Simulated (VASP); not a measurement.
# SnSb2Te4: zone-centre modes, functional by functional, part 2 of 3

How much do the zone-centre frequencies of SnSb2Te4 depend on the functional? The starting structure is a measured crystal structure from the Crystallography Open Database.

VASP 6.6.1.

## (2) Modes with LDA (continued)

Level of this step: LDA; plane waves and PAW (Te, Sb, Sn_d) (VASP).

Parts of OUTCAR (step 2):

```text
ion  position               nearest neighbor table
   1  0.713  0.713  0.138-   7 3.10   7 3.10   7 3.10   6 3.14   6 3.14   6 3.14
   2  0.287  0.287  0.862-   7 3.10   7 3.10   7 3.10   5 3.14   5 3.14   5 3.14
   3  0.864  0.864  0.593-   5 2.99   5 2.99   5 2.99   4 3.53   4 3.53   4 3.53
   4  0.136  0.136  0.407-   6 2.99   6 2.99   6 2.99   3 3.53   3 3.53   3 3.53
   5  0.573  0.573  0.718-   3 2.99   3 2.99   3 2.99   2 3.14   2 3.14   2 3.14
   6  0.427  0.427  0.282-   4 2.99   4 2.99   4 2.99   1 3.14   1 3.14   1 3.14
   7  0.000  0.000  0.000-   1 3.10   2 3.10   1 3.10   1 3.10   2 3.10   2 3.10

  LATTYP: Found a trigonal (rhomboedric) cell.
 ALAT       =    13.6521264291
 COS(alpha) =     0.9504739614

 Subroutine GETGRP returns: Found 12 space group operations
 (whereof 12 operations were pure point group operations)

The static configuration has the point symmetry D_3d.

 Found     65 irreducible k-points:

   k-points           NKPTS =     65   k-points in BZ     NKDIM =     65   number of bands    NBANDS=     31

   dimension x,y,z NGX =    30 NGY =   30 NGZ =   96
   dimension x,y,z NGXF=    60 NGYF=   60 NGZF=  192

   ENCUT  =  450.0 eV  33.07 Ry    5.75 a.u.   7.43  7.43 23.61*2*pi/ulx,y,z

   NELECT =      48.0000    total number of electrons

 k-points in reciprocal lattice and weights: Automatic mesh
   0.00000000  0.00000000  0.00000000       0.002
   0.12500000  0.00000000  0.00000000       0.012
   0.25000000  0.00000000  0.00000000       0.012
   0.37500000  0.00000000 -0.00000000       0.012
   0.50000000  0.00000000  0.00000000       0.006
   0.12500000  0.12500000  0.00000000       0.012
   0.25000000  0.12500000 -0.00000000       0.023
   0.37500000  0.12500000 -0.00000000       0.023
   0.50000000  0.12500000 -0.00000000       0.023
[...]
0.25000000  0.12500000  0.37500000       0.012
   0.00000000  0.00000000  0.50000000       0.002

 average (electrostatic) potential at core
       1 -88.3565       2 -88.3900       3 -88.5826       4 -88.5622       5 -87.3317
       6 -87.3198       7 -99.9662

 E-fermi :   7.1147

 k-point     1 :       0.0000    0.0000    0.0000
  band No.  band energies     occupation
    ...
     20       5.3984      2.00000
     21       5.4587      2.00000
     22       5.4587      2.00000
     23       6.2095      2.00000
     24       6.6371      2.00000
     25       7.6198      0.00000
     26       7.6376      0.00000
     27       7.6376      0.00000
     28       7.7025      0.00000
     29       7.7025      0.00000
    ...

 k-point     2 :       0.1250    0.0000    0.0000
  band No.  band energies     occupation
    ...
     20       5.2305      2.00000
     21       5.6939      2.00000
     22       5.7316      2.00000
     23       6.1339      2.00000
     24       6.7841      2.00000
     25       7.3746      0.00000
     26       7.4484      0.00000
     27       8.1479      0.00000
     28       8.2920      0.00000
     29       8.4196      0.00000
    ...

 k-point     3 :       0.2500    0.0000    0.0000
  band No.  band energies     occupation
    ...
     20       5.0797      2.00000
     21       5.2519      2.00000
     22       5.4412      2.00000
     23       5.9737      2.00000
     24       6.2474      2.00000
     25       7.9197      0.00000
     26       8.0943      0.00000
     27       8.2340      0.00000
     28       8.7451      0.00000
     29       8.7497      0.00000
    ...

  Total        0.0006346      0.0006346     -0.0009830     -0.0000000     -0.0000000      0.0000000
  in kB        0.0047372      0.0047372     -0.0073377     -0.0000000     -0.0000000      0.0000000
  external PRESSURE =       0.0007123 kB  Pullay stress =       0.0000000 kB

  energy-cutoff  :      450.00
  volume of cell :      214.64
      direct lattice vectors                 reciprocal lattice vectors
     2.148335474  3.721026193  0.000000000     0.232738325  0.134371535  0.024829565
    -2.148335474  3.721026193  0.000000000    -0.232738325  0.134371535  0.024829565
     0.000000000 -2.480684129 13.424856137     0.000000000  0.000000000  0.074488694

 POSITION                                       TOTAL-FORCE (eV/Angst)
 -----------------------------------------------------------------------------------
      0.00000      4.96137      1.85649         0.000000      0.000000     -0.020867
      0.00000     -0.00000     11.56837         0.000000      0.000000     -0.019053
      0.00000      4.96137      7.96550         0.000000     -0.000000      0.007585
      0.00000     -0.00000      5.45936         0.000000     -0.000000      0.005808
      0.00000      2.48068      9.63616         0.000000     -0.000000     -0.022213
      0.00000      2.48068      3.78870         0.000000     -0.000000     -0.025949
      0.00000      0.00000     -0.01500         0.000000      0.000000      0.074688
 -----------------------------------------------------------------------------------
    total drift:                                0.000007     -0.000020     -0.000094

  FREE ENERGIE OF THE ION-ELECTRON SYSTEM (eV)
  ---------------------------------------------------
  free  energy   TOTEN  =       -30.4640332989 eV

  energy  without entropy=      -30.4639862966  energy(sigma->0) =      -30.46400980

 Eigenvectors and eigenvalues of the dynamical matrix
 ----------------------------------------------------

   1 f  =    4.965038 THz    31.196254 2PiTHz  165.615842 cm-1    20.533738 meV
             X         Y         Z           dx          dy          dz
      0.000000  4.961368  1.856490     0.000000   -0.000000   -0.214812
      0.000000 -0.000000 11.568366     0.000000   -0.000000    0.214812
      0.000000  4.961368  7.965500    -0.000000    0.000000    0.380456
      0.000000 -0.000000  5.459356    -0.000000    0.000000   -0.380456
      0.000000  2.480684  9.636160     0.000000   -0.000000   -0.555976
      0.000000  2.480684  3.788696     0.000000   -0.000000    0.555976
      0.000000  0.000000  0.000000    -0.000000    0.000000   -0.000000

   2 f  =    4.686946 THz    29.448950 2PiTHz  156.339690 cm-1    19.383642 meV
             X         Y         Z           dx          dy          dz
      0.000000  4.961368  1.856490     0.000000   -0.000000    0.091069
      0.000000 -0.000000 11.568366     0.000000   -0.000000    0.091069
      0.000000  4.961368  7.965500    -0.000000    0.000000   -0.400827
      0.000000 -0.000000  5.459356    -0.000000    0.000000   -0.400827
      0.000000  2.480684  9.636160     0.000000   -0.000000    0.507078
      0.000000  2.480684  3.788696     0.000000   -0.000000    0.507078
      0.000000  0.000000  0.000000    -0.000000    0.000000   -0.384490

   3 f  =    3.529700 THz    22.177758 2PiTHz  117.738111 cm-1    14.597659 meV
             X         Y         Z           dx          dy          dz
      0.000000  4.961368  1.856490    -0.000003   -0.150910   -0.000000
      0.000000 -0.000000 11.568366     0.000003    0.150910    0.000000
      0.000000  4.961368  7.965500     0.000009    0.516667   -0.000000
      0.000000 -0.000000  5.459356    -0.000009   -0.516667    0.000000
      0.000000  2.480684  9.636160    -0.000008   -0.458565   -0.000000
      0.000000  2.480684  3.788696     0.000008    0.458565    0.000000
      0.000000  0.000000  0.000000    -0.000000   -0.000000    0.000000

   4 f  =    3.529700 THz    22.177758 2PiTHz  117.738111 cm-1    14.597659 meV
             X         Y         Z           dx          dy          dz
      0.000000  4.961368  1.856490    -0.150910    0.000003    0.000000
      0.000000 -0.000000 11.568366     0.150910   -0.000003   -0.000000
      0.000000  4.961368  7.965500     0.516667   -0.000009    0.000000
      0.000000 -0.000000  5.459356    -0.516667    0.000009   -0.000000
      0.000000  2.480684  9.636160    -0.458565    0.000008   -0.000000
      0.000000  2.480684  3.788696     0.458565   -0.000008    0.000000
      0.000000  0.000000  0.000000     0.000000   -0.000000   -0.000000

   5 f  =    3.395610 THz    21.335248 2PiTHz  113.265361 cm-1    14.043109 meV
             X         Y         Z           dx          dy          dz
      0.000000  4.961368  1.856490    -0.000000    0.000000    0.609336
      0.000000 -0.000000 11.568366    -0.000000    0.000000   -0.609336
      0.000000  4.961368  7.965500     0.000000   -0.000000    0.358622
      0.000000 -0.000000  5.459356     0.000000   -0.000000   -0.358622
      0.000000  2.480684  9.636160    -0.000000    0.000000    0.009977
      0.000000  2.480684  3.788696    -0.000000    0.000000   -0.009977
      0.000000  0.000000  0.000000     0.000000   -0.000000   -0.000000

   6 f  =    3.326589 THz    20.901577 2PiTHz  110.963075 cm-1    13.757662 meV
             X         Y         Z           dx          dy          dz
      0.000000  4.961368  1.856490    -0.000002    0.357506   -0.000000
      0.000000 -0.000000 11.568366    -0.000002    0.357506    0.000000
      0.000000  4.961368  7.965500     0.000003   -0.427199   -0.000000
      0.000000 -0.000000  5.459356     0.000003   -0.427199    0.000000
      0.000000  2.480684  9.636160    -0.000002    0.295284   -0.000000
      0.000000  2.480684  3.788696    -0.000002    0.295284    0.000000
      0.000000  0.000000  0.000000     0.000003   -0.452764   -0.000000

   7 f  =    3.326589 THz    20.901577 2PiTHz  110.963075 cm-1    13.757662 meV
             X         Y         Z           dx          dy          dz
      0.000000  4.961368  1.856490    -0.357506   -0.000002   -0.000000
      0.000000 -0.000000 11.568366    -0.357506   -0.000002    0.000000
      0.000000  4.961368  7.965500     0.427199    0.000003   -0.000000
      0.000000 -0.000000  5.459356     0.427199    0.000003    0.000000
      0.000000  2.480684  9.636160    -0.295284   -0.000002   -0.000000
      0.000000  2.480684  3.788696    -0.295284   -0.000002   -0.000000
      0.000000  0.000000  0.000000     0.452764    0.000003   -0.000000

   8 f  =    3.252114 THz    20.433637 2PiTHz  108.478855 cm-1    13.449658 meV
             X         Y         Z           dx          dy          dz
      0.000000  4.961368  1.856490    -0.000000    0.000000   -0.353564
      0.000000 -0.000000 11.568366    -0.000000    0.000000   -0.353564
      0.000000  4.961368  7.965500     0.000000   -0.000000   -0.205549
      0.000000 -0.000000  5.459356     0.000000   -0.000000   -0.205549
      0.000000  2.480684  9.636160    -0.000000    0.000000    0.192557
      0.000000  2.480684  3.788696    -0.000000    0.000000    0.192557
      0.000000  0.000000  0.000000     0.000000   -0.000000    0.768979

   9 f  =    3.020166 THz    18.976260 2PiTHz  100.741880 cm-1    12.490396 meV
             X         Y         Z           dx          dy          dz
      0.000000  4.961368  1.856490     0.000002    0.653453    0.000000
      0.000000 -0.000000 11.568366    -0.000002   -0.653453   -0.000000
      0.000000  4.961368  7.965500     0.000001    0.259035    0.000000
      0.000000 -0.000000  5.459356    -0.000001   -0.259035   -0.000000
      0.000000  2.480684  9.636160     0.000000    0.076809    0.000000
      0.000000  2.480684  3.788696    -0.000000   -0.076809   -0.000000
      0.000000  0.000000  0.000000     0.000000    0.000000   -0.000000

  10 f  =    3.020166 THz    18.976260 2PiTHz  100.741880 cm-1    12.490396 meV
             X         Y         Z           dx          dy          dz
      0.000000  4.961368  1.856490     0.653453   -0.000002   -0.000000
      0.000000 -0.000000 11.568366    -0.653453    0.000002    0.000000
      0.000000  4.961368  7.965500     0.259035   -0.000001   -0.000000
      0.000000 -0.000000  5.459356    -0.259035    0.000001    0.000000
      0.000000  2.480684  9.636160     0.076809   -0.000000   -0.000000
      0.000000  2.480684  3.788696    -0.076809    0.000000    0.000000
      0.000000  0.000000  0.000000    -0.000000   -0.000000   -0.000000

  11 f  =    2.454536 THz    15.422307 2PiTHz   81.874519 cm-1    10.151142 meV
             X         Y         Z           dx          dy          dz
      0.000000  4.961368  1.856490     0.000000   -0.000000   -0.469526
      0.000000 -0.000000 11.568366     0.000000    0.000000   -0.469526
      0.000000  4.961368  7.965500    -0.000000    0.000000    0.388454
      0.000000 -0.000000  5.459356    -0.000000    0.000000    0.388454
      0.000000  2.480684  9.636160     0.000000   -0.000000    0.257529
      0.000000  2.480684  3.788696     0.000000   -0.000000    0.257529
      0.000000  0.000000  0.000000     0.000000   -0.000000   -0.353065

  12 f  =    1.909192 THz    11.995805 2PiTHz   63.683780 cm-1     7.895779 meV
             X         Y         Z           dx          dy          dz
      0.000000  4.961368  1.856490    -0.000000    0.109120    0.000000
      0.000000 -0.000000 11.568366    -0.000000    0.109120   -0.000000
      0.000000  4.961368  7.965500    -0.000000    0.406041   -0.000000
      0.000000 -0.000000  5.459356    -0.000000    0.406041    0.000000
    [... 90 further lines ...]
      0.000000  2.480684  9.636160     0.371427    0.038213   -0.000000
      0.000000  2.480684  3.788696     0.371427    0.038213   -0.000000
      0.000000  0.000000  0.000000     0.367875    0.037847   -0.000000

 ELASTIC MODULI CONTR FROM IONIC RELAXATION (kBar)
 Direction    XX          YY          ZZ          XY          YZ          ZX
 --------------------------------------------------------------------------------
 XX         -92.0622    -19.4968   -111.1076      0.0000    -79.0341      0.0000
 YY         -19.4968    -92.0622   -111.1076      0.0000     79.0341      0.0000
 ZZ        -111.1076   -111.1076   -232.0193     -0.0000      0.0000     -0.0000
 XY           0.0000      0.0000     -0.0000    -36.2827     -0.0000    -79.0339
 YZ         -79.0341     79.0341      0.0000     -0.0000   -173.4390     -0.0000
 ZX           0.0000      0.0000     -0.0000    -79.0339     -0.0000   -173.4384
 --------------------------------------------------------------------------------

 total charge
# of ion       s       p       d       tot
------------------------------------------
    1        1.397   1.962   0.037   3.395
    2        1.397   1.962   0.037   3.395
    3        1.419   1.897   0.035   3.352
    4        1.419   1.897   0.035   3.352
    5        1.298   0.998   0.055   2.351
    6        1.298   0.998   0.055   2.351
    7        1.364   0.801   9.990  12.156
--------------------------------------------------
tot          9.594  10.515  10.243  30.352

[... 3 further parts left out ...]
```

The last energy, forces, stress and levels in OUTCAR belong to the last displaced cell, not to the cell of POSCAR.

LDA: the zone-centre modes are at the top A1g (3) 165.6, A2u (3) 156.3, Eg (3) 117.7, A1g (2) 113.3 cm⁻¹, at the bottom Eu (2) 63.7, Eu (1) 61.3, A1g (1) 57.3, Eg (1) 39.0 cm⁻¹, with 4 more of the listed ones between.

## (3) Modes with LDA at the measured cell

The atoms were first relaxed in the fixed cell, in a run that isn't shown.

The input, INCAR:

```
SYSTEM = SnSb2Te4
PREC = Accurate
ENCUT = 450
EDIFF = 1E-08
NELM = 100
ISMEAR = 0
SIGMA = 0.05
LREAL = .FALSE.
ALGO = Normal
GGA = CA
NBANDS = 31
LORBIT = 11
LWAVE = .FALSE.
LCHARG = .FALSE.
KPAR = 8
IBRION = 6
NFREE = 2
POTIM = 0.015
NSW = 1
ISIF = 2
```

The input, POSCAR:

```
SnSb2Te4
1.0
    2.1550000000      3.7325694903      0.0000000000
   -2.1550000000      3.7325694903      0.0000000000
    0.0000000000     -2.4883796602     13.9000000000
Te Sb Sn
4 2 1
Direct
    0.7119837214      0.7119837214      0.1359511641
    0.2880162786      0.2880162786      0.8640488359
    0.8674806257      0.8674806257      0.6024418771
    0.1325193743      0.1325193743      0.3975581229
    0.5742872531      0.5742872531      0.7228617594
    0.4257127469      0.4257127469      0.2771382406
    0.0000000000      0.0000000000      0.0000000000
```

The input, KPOINTS:

```
Automatic mesh
0
Gamma
8 8 8
0 0 0
```

Potentials, in the order of the species: Te, Sb and Sn_d (LDA family, release 64).

Launch:

```
> mpirun -np 8 vasp_std
```

What it wrote:

```text
[banner, memory and clock lines left out]
running    8 mpi-ranks, on    1 nodes
[...]
[... a notice as in an earlier step ...]

 LDA part: xc-table for (Slater(with rela. corr.)+CA(PZ))
 , standard interpolation
 POSCAR, INCAR and KPOINTS ok, starting setup
[...]
entering main loop
       N       E                     dE             d eps       ncg     rms          rms(c)
DAV:   1     0.322969945486E+03    0.32297E+03   -0.16843E+04  4038   0.125E+03
DAV:   2     0.813167378433E+01   -0.31484E+03   -0.30252E+03  4558   0.280E+02
DAV:   3    -0.288893183236E+02   -0.37021E+02   -0.35073E+02  5096   0.103E+02
DAV:   4    -0.305788114889E+02   -0.16895E+01   -0.16680E+01  4877   0.243E+01
[...]
DAV:  15    -0.304124852626E+02   -0.64771E-07   -0.17828E-06  5062   0.604E-03    0.557E-03
DAV:  16    -0.304124851466E+02    0.11605E-06   -0.67469E-07  4681   0.403E-03    0.108E-03
DAV:  17    -0.304124851448E+02    0.17426E-08   -0.65684E-08  4629   0.142E-03
   1 F= -.30412485E+02 E0= -.30412467E+02  d E =-.368028E-04
[... from here on, the cycles between the ionic steps are left out ...]
   2 F= -.30412133E+02 E0= -.30412114E+02  d E =-.368583E-04
   3 F= -.30412133E+02 E0= -.30412114E+02  d E =-.368611E-04
   4 F= -.30411992E+02 E0= -.30411973E+02  d E =-.393004E-04
   5 F= -.30412010E+02 E0= -.30411994E+02  d E =-.325807E-04
   6 F= -.30412132E+02 E0= -.30412113E+02  d E =-.368381E-04
   7 F= -.30412132E+02 E0= -.30412113E+02  d E =-.368352E-04
   8 F= -.30411922E+02 E0= -.30411909E+02  d E =-.268071E-04
   9 F= -.30411882E+02 E0= -.30411860E+02  d E =-.446910E-04
  10 F= -.30412237E+02 E0= -.30412218E+02  d E =-.366272E-04
  11 F= -.30412237E+02 E0= -.30412218E+02  d E =-.366313E-04
  12 F= -.30411658E+02 E0= -.30411638E+02  d E =-.406510E-04
  13 F= -.30411700E+02 E0= -.30411687E+02  d E =-.272811E-04
  14 F= -.30412255E+02 E0= -.30412237E+02  d E =-.367825E-04
  15 F= -.30412255E+02 E0= -.30412237E+02  d E =-.367772E-04
  16 F= -.30411926E+02 E0= -.30411908E+02  d E =-.361150E-04
  17 F= -.30411926E+02 E0= -.30411908E+02  d E =-.361174E-04
 Finite differences progress:
  Degree of freedom:   8/  8
  Displacement:        2/  2
  Total:              16/ 16
```

Run time: 12 min. Hardware: 8 MPI ranks of Intel Xeon 6975P-C (Granite Rapids), shared host; peak memory 16 GiB.

Parts of OUTCAR (step 3):

```text
  Total       -1.6446226     -1.6446226     -2.3941404      0.0000000      0.0000000      0.0000000
  in kB      -11.7835695    -11.7835695    -17.1537951      0.0000000      0.0000000      0.0000000
  external PRESSURE =     -13.5736447 kB  Pullay stress =       0.0000000 kB

 POSITION                                       TOTAL-FORCE (eV/Angst)
 -----------------------------------------------------------------------------------
      0.00000      4.97676      1.88972         0.000000      0.000000     -0.021033
      0.00000     -0.00000     12.01028         0.000000      0.000000     -0.020530
      0.00000      4.97676      8.37394         0.000000      0.000000      0.006865
      0.00000      0.00000      5.52606         0.000000      0.000000      0.004357
      0.00000      2.48838     10.04778         0.000000      0.000000     -0.022385
      0.00000      2.48838      3.85222         0.000000      0.000000     -0.020369
      0.00000     -0.00000     -0.01500         0.000000     -0.000000      0.073095
 -----------------------------------------------------------------------------------
    total drift:                                0.000000      0.000012      0.001138

  FREE ENERGIE OF THE ION-ELECTRON SYSTEM (eV)
  ---------------------------------------------------
  free  energy   TOTEN  =       -30.4119258735 eV

  energy  without entropy=      -30.4118897561  energy(sigma->0) =      -30.41190781

[... 1 part as in an earlier step ...]

[... 2 further parts left out ...]
[key lines of the parts left out:]
E-fermi :   6.5547
```

The last energy, forces and stress in OUTCAR belong to the last displaced cell, not to that of POSCAR.

With LDA at the measured cell the modes are at the top A1g (3) 162.9, A2u (3) 154.6 cm⁻¹, at the bottom A1g (1) 45.8, Eg (1) 33.3 cm⁻¹, with 8 more of the listed ones between; the largest shift is -11.5 cm⁻¹, in A1g (1), from LDA.

(Part 2 of 3 ends here.)

[Lines on the potential files, build, host, timing and source positions are cut from VASP's logs without a mark.]

[Logs are printed without paths, hosts, clocks, repeated set-up lines and the standing remarks that a program may print on its own settings, such as how far it seeks lower states.]

[Hosts, paths, dates, database ids (printed as entryN), source tags and the programs' standing remarks are cut or masked in the printed files.]
